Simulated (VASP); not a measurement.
# Si (a cell with a defect) in VASP: notebook, part 2 of 2

VASP 6.6.1. The steps go on from the part before.

### 5 Single point, LDA

INCAR reads:

```
ALGO = Normal ; EDIFF = 1E-6
ENCUT = 400 ; GGA = CA
GGA_COMPAT = F ; ISIF = 2
ISMEAR = -1 ; LASPH = T
LCHARG = T ; LELF = T
LREAL = F ; LVHAR = T
LWAVE = F ; NBANDS = 78
NELM = 120 ; PREC = Accurate
SIGMA = 0.01
```

KPOINTS reads:

```
Automatic mesh
0
Gamma
  1 1 1
  0.25 0.25 0.25
```

POSCAR reads:

```
Si
1.0
   -5.4697269702      5.4697269702      5.4697269702
    5.4697269702     -5.4697269702      5.4697269702
    5.4697269702      5.4697269702     -5.4697269702
Si
29
Direct
    0.0084922486      0.0080434478      0.2528950579
    0.0031589480      0.2509082444      0.0018468605
   -0.0030190944      0.5021942030      0.7484053516
   -0.0019127417      0.7479177241      0.5000859125
    0.2505683999      0.0029221934      0.0018286120
    0.2550402945      0.2551007547      0.7476043874
    0.2537337911      0.7490588552      0.2513471322
    0.5022157291     -0.0026537670      0.7484808179
    0.5048761525      0.5049797517      0.2823805242
    0.5015979339      0.7492475979     -0.0015132105
    0.7476208216     -0.0020512442      0.4998346266
    0.7486631986      0.2537810751      0.2513390982
    0.7489304961      0.5015166012     -0.0016739370
    0.7228198277      0.7230648624      0.7179185359
    0.0027612462      0.0029168081      0.4999926780
    0.0035819045      0.2591117774      0.2558307710
   -0.0001230819      0.5000507685      0.0000993254
   -0.0105847253      0.7506604929      0.7495812985
    0.2612140249      0.0054284255      0.2574519361
    0.2636600486      0.2635632153      0.0163793575
    0.2479048541      0.5033591496      0.7445794617
    0.2458391389      0.7472298437      0.4997930190
    0.4997412496     -0.0000869045     -0.0001247724
    0.5032194920      0.2479959092      0.7444638871
    0.5008579313      0.7398259198      0.2503692755
    0.7506366437     -0.0102151953      0.7495824065
    0.7468200068      0.2457066221      0.4996893020
    0.7399008785      0.5012236122      0.2505889829
    0.7478434449      0.7478434522     -0.0159444022
```

Potentials or basis: VASP PAW LDA potentials, release 64 (Si).

Launch:

```console
$ cat potpaw_LDA.64/Si/POTCAR > POTCAR
$ mpirun -np 1 vasp_std > vasp.out
```

OUTCAR:

```text
EDIFF = 1E-6
   ENCUT = 400
   GGA = CA
   ISIF = 2
   ISMEAR = -1
   LASPH = T
   LREAL = F
   NELM = 120
   PREC = Accurate

 ion  position               nearest neighbor table
   1  0.008  0.008  0.253-  15 2.38  16 2.39  19 2.39  29 2.49
   2  0.003  0.251  0.002-  17 2.38  16 2.38  20 2.39  26 2.42
   3  0.997  0.502  0.748-  18 2.38  17 2.38  21 2.39  27 2.39
   4  0.998  0.748  0.500-  22 2.35  28 2.38  18 2.38  15 2.40
[... 325 lines left out ...]
  -------------------------------------------------------------------------------------
  Total      -21.6001805    -21.6847489    -23.3494740     -4.2048544     -0.0683761     -0.0270417
  in kB      -52.8702089    -53.0772048    -57.1519097    -10.2921145     -0.1673624     -0.0661893
  external PRESSURE =     -54.3664411 kB  Pullay stress =       0.0000000 kB

 VOLUME and BASIS-vectors are now :
 -----------------------------------------------------------------------------
  energy-cutoff  :      400.00
  volume of cell :      654.57
      direct lattice vectors                 reciprocal lattice vectors
    -5.469726970  5.469726970  5.469726970     0.000000000  0.091412241  0.091412241
     5.469726970 -5.469726970  5.469726970     0.091412241  0.000000000  0.091412241
     5.469726970  5.469726970 -5.469726970     0.091412241  0.091412241  0.000000000

 POSITION                                       TOTAL-FORCE (eV/Angst)
 -----------------------------------------------------------------------------------
      1.38081      1.38572     -1.29282         0.006367      0.006168     -0.021870
      1.36522     -1.34502      1.37958         0.000445     -0.015904      0.007430
      1.38722      6.79992      4.10651         0.014069      0.011750      0.004574
      1.36697      4.10369      6.81484        -0.007459      0.006215      0.004100
     -1.34456      1.36456      1.37652        -0.007708      0.005201      0.015475
      4.08952      4.08886     -1.29886        -0.003318     -0.005891     -0.026379
[... 21 lines left out ...]
      0.06515      2.67615      5.41796         0.019206     -0.005417     -0.009703
      5.38252      5.38252      2.79848        -0.015070     -0.017353     -0.021476
 -----------------------------------------------------------------------------------
    total drift:                                0.000008      0.000020     -0.000274

  FREE ENERGIE OF THE ION-ELECTRON SYSTEM (eV)
  ---------------------------------------------------
  free  energy   TOTEN  =      -163.5242128990 eV

  energy  without entropy=     -163.5242128095  energy(sigma->0) =     -163.52421285
```

OSZICAR:

```text
N       E                     dE             d eps       ncg     rms          rms(c)
DAV:   1     0.252283180814E+03    0.25228E+03   -0.36922E+04   156   0.980E+02
DAV:   2    -0.139879461083E+03   -0.39216E+03   -0.37259E+03   200   0.166E+02
DAV:   3    -0.166600455648E+03   -0.26721E+02   -0.26212E+02   200   0.398E+01
DAV:   4    -0.167217807238E+03   -0.61735E+00   -0.61448E+00   192   0.752E+00
DAV:   5    -0.167237766082E+03   -0.19959E-01   -0.19955E-01   200   0.128E+00    0.174E+01
DAV:   6    -0.164448788661E+03    0.27890E+01   -0.30507E+00   176   0.393E+00    0.102E+01
DAV:   7    -0.163539957529E+03    0.90883E+00   -0.26840E+00   168   0.365E+00    0.215E+00
DAV:   8    -0.163527348270E+03    0.12609E-01   -0.21694E-01   176   0.129E+00    0.901E-01
DAV:   9    -0.163524250330E+03    0.30979E-02   -0.26823E-02   184   0.428E-01    0.362E-01
DAV:  10    -0.163524101937E+03    0.14839E-03   -0.40532E-03   184   0.164E-01    0.166E-01
DAV:  11    -0.163524189158E+03   -0.87221E-04   -0.91521E-04   184   0.706E-02    0.831E-02
DAV:  12    -0.163524209479E+03   -0.20321E-04   -0.17743E-04   176   0.310E-02    0.394E-02
DAV:  13    -0.163524211585E+03   -0.21062E-05   -0.27729E-05   176   0.145E-02    0.150E-02
DAV:  14    -0.163524213022E+03   -0.14362E-05   -0.58579E-06   168   0.623E-03    0.305E-03
DAV:  15    -0.163524212899E+03    0.12260E-06   -0.88834E-07    96   0.242E-03
   1 F= -.16352421E+03 E0= -.16352421E+03  d E =-.894859E-07
```

stdout:

```text
POSCAR found type information on POSCAR Si
 POSCAR found :  1 types and      29 ions
 scaLAPACK will be used
 -----------------------------------------------------------------------------
|                                                                             |
|                                                                             |
|     You have a (more or less) 'large supercell' and for larger cells it     |
|     might be more efficient to use real-space projection operators.         |
|     Therefore, try LREAL= Auto in the INCAR file.                           |
|     Mind: For very accurate calculation, you might also keep the            |
|     reciprocal projection scheme (i.e. LREAL=.FALSE.).                      |
|                                                                             |
 -----------------------------------------------------------------------------

 LDA part: xc-table for (Slater(with rela. corr.)+CA(PZ))
 , standard interpolation
 POSCAR, INCAR and KPOINTS ok, starting setup
 FFT: planning ... GRIDC
 FFT: planning ... GRID_SOFT
 FFT: planning ... GRID
 WAVECAR not read
 entering main loop
```

It took 80 s on 1 thread of Intel Xeon 8481C, shared host; peak memory 0.38 GiB.

Results:

| Item | Value |
| --- | --- |
| Free energy | -163.5242 eV |
| Pressure | -5.4 GPa |
| Largest force | 0.157 eV/Å |

Forces on the atoms (eV/Å):
```
Si   0.006  0.006 -0.022
Si   0.000 -0.016  0.007
Si   0.014  0.012  0.005
Si  -0.007  0.006  0.004
Si  -0.008  0.005  0.015
Si  -0.003 -0.006 -0.026
Si  -0.011 -0.007  0.007
Si   0.008  0.014  0.004
Si  -0.091 -0.087  0.093
Si   0.012  0.000  0.009
Si   0.010 -0.007  0.004
Si  -0.007 -0.018  0.002
Si   0.003  0.018  0.010
Si   0.087  0.089  0.090
Si  -0.003  0.003  0.002
Si  -0.053 -0.064 -0.061
Si  -0.002 -0.002  0.004
Si   0.003 -0.022 -0.010
Si  -0.074 -0.067 -0.080
Si   0.018  0.015 -0.019
Si   0.071  0.047 -0.064
Si   0.071 -0.067  0.067
Si   0.000  0.002  0.003
Si   0.047  0.068 -0.062
Si  -0.005  0.023 -0.008
Si  -0.023  0.008 -0.011
Si  -0.069  0.070  0.067
Si   0.019 -0.005 -0.010
Si  -0.015 -0.017 -0.021
```

Caveat: the k points lie up to 0.81 Å⁻¹ apart, too coarse for converged energies, forces and pressures.
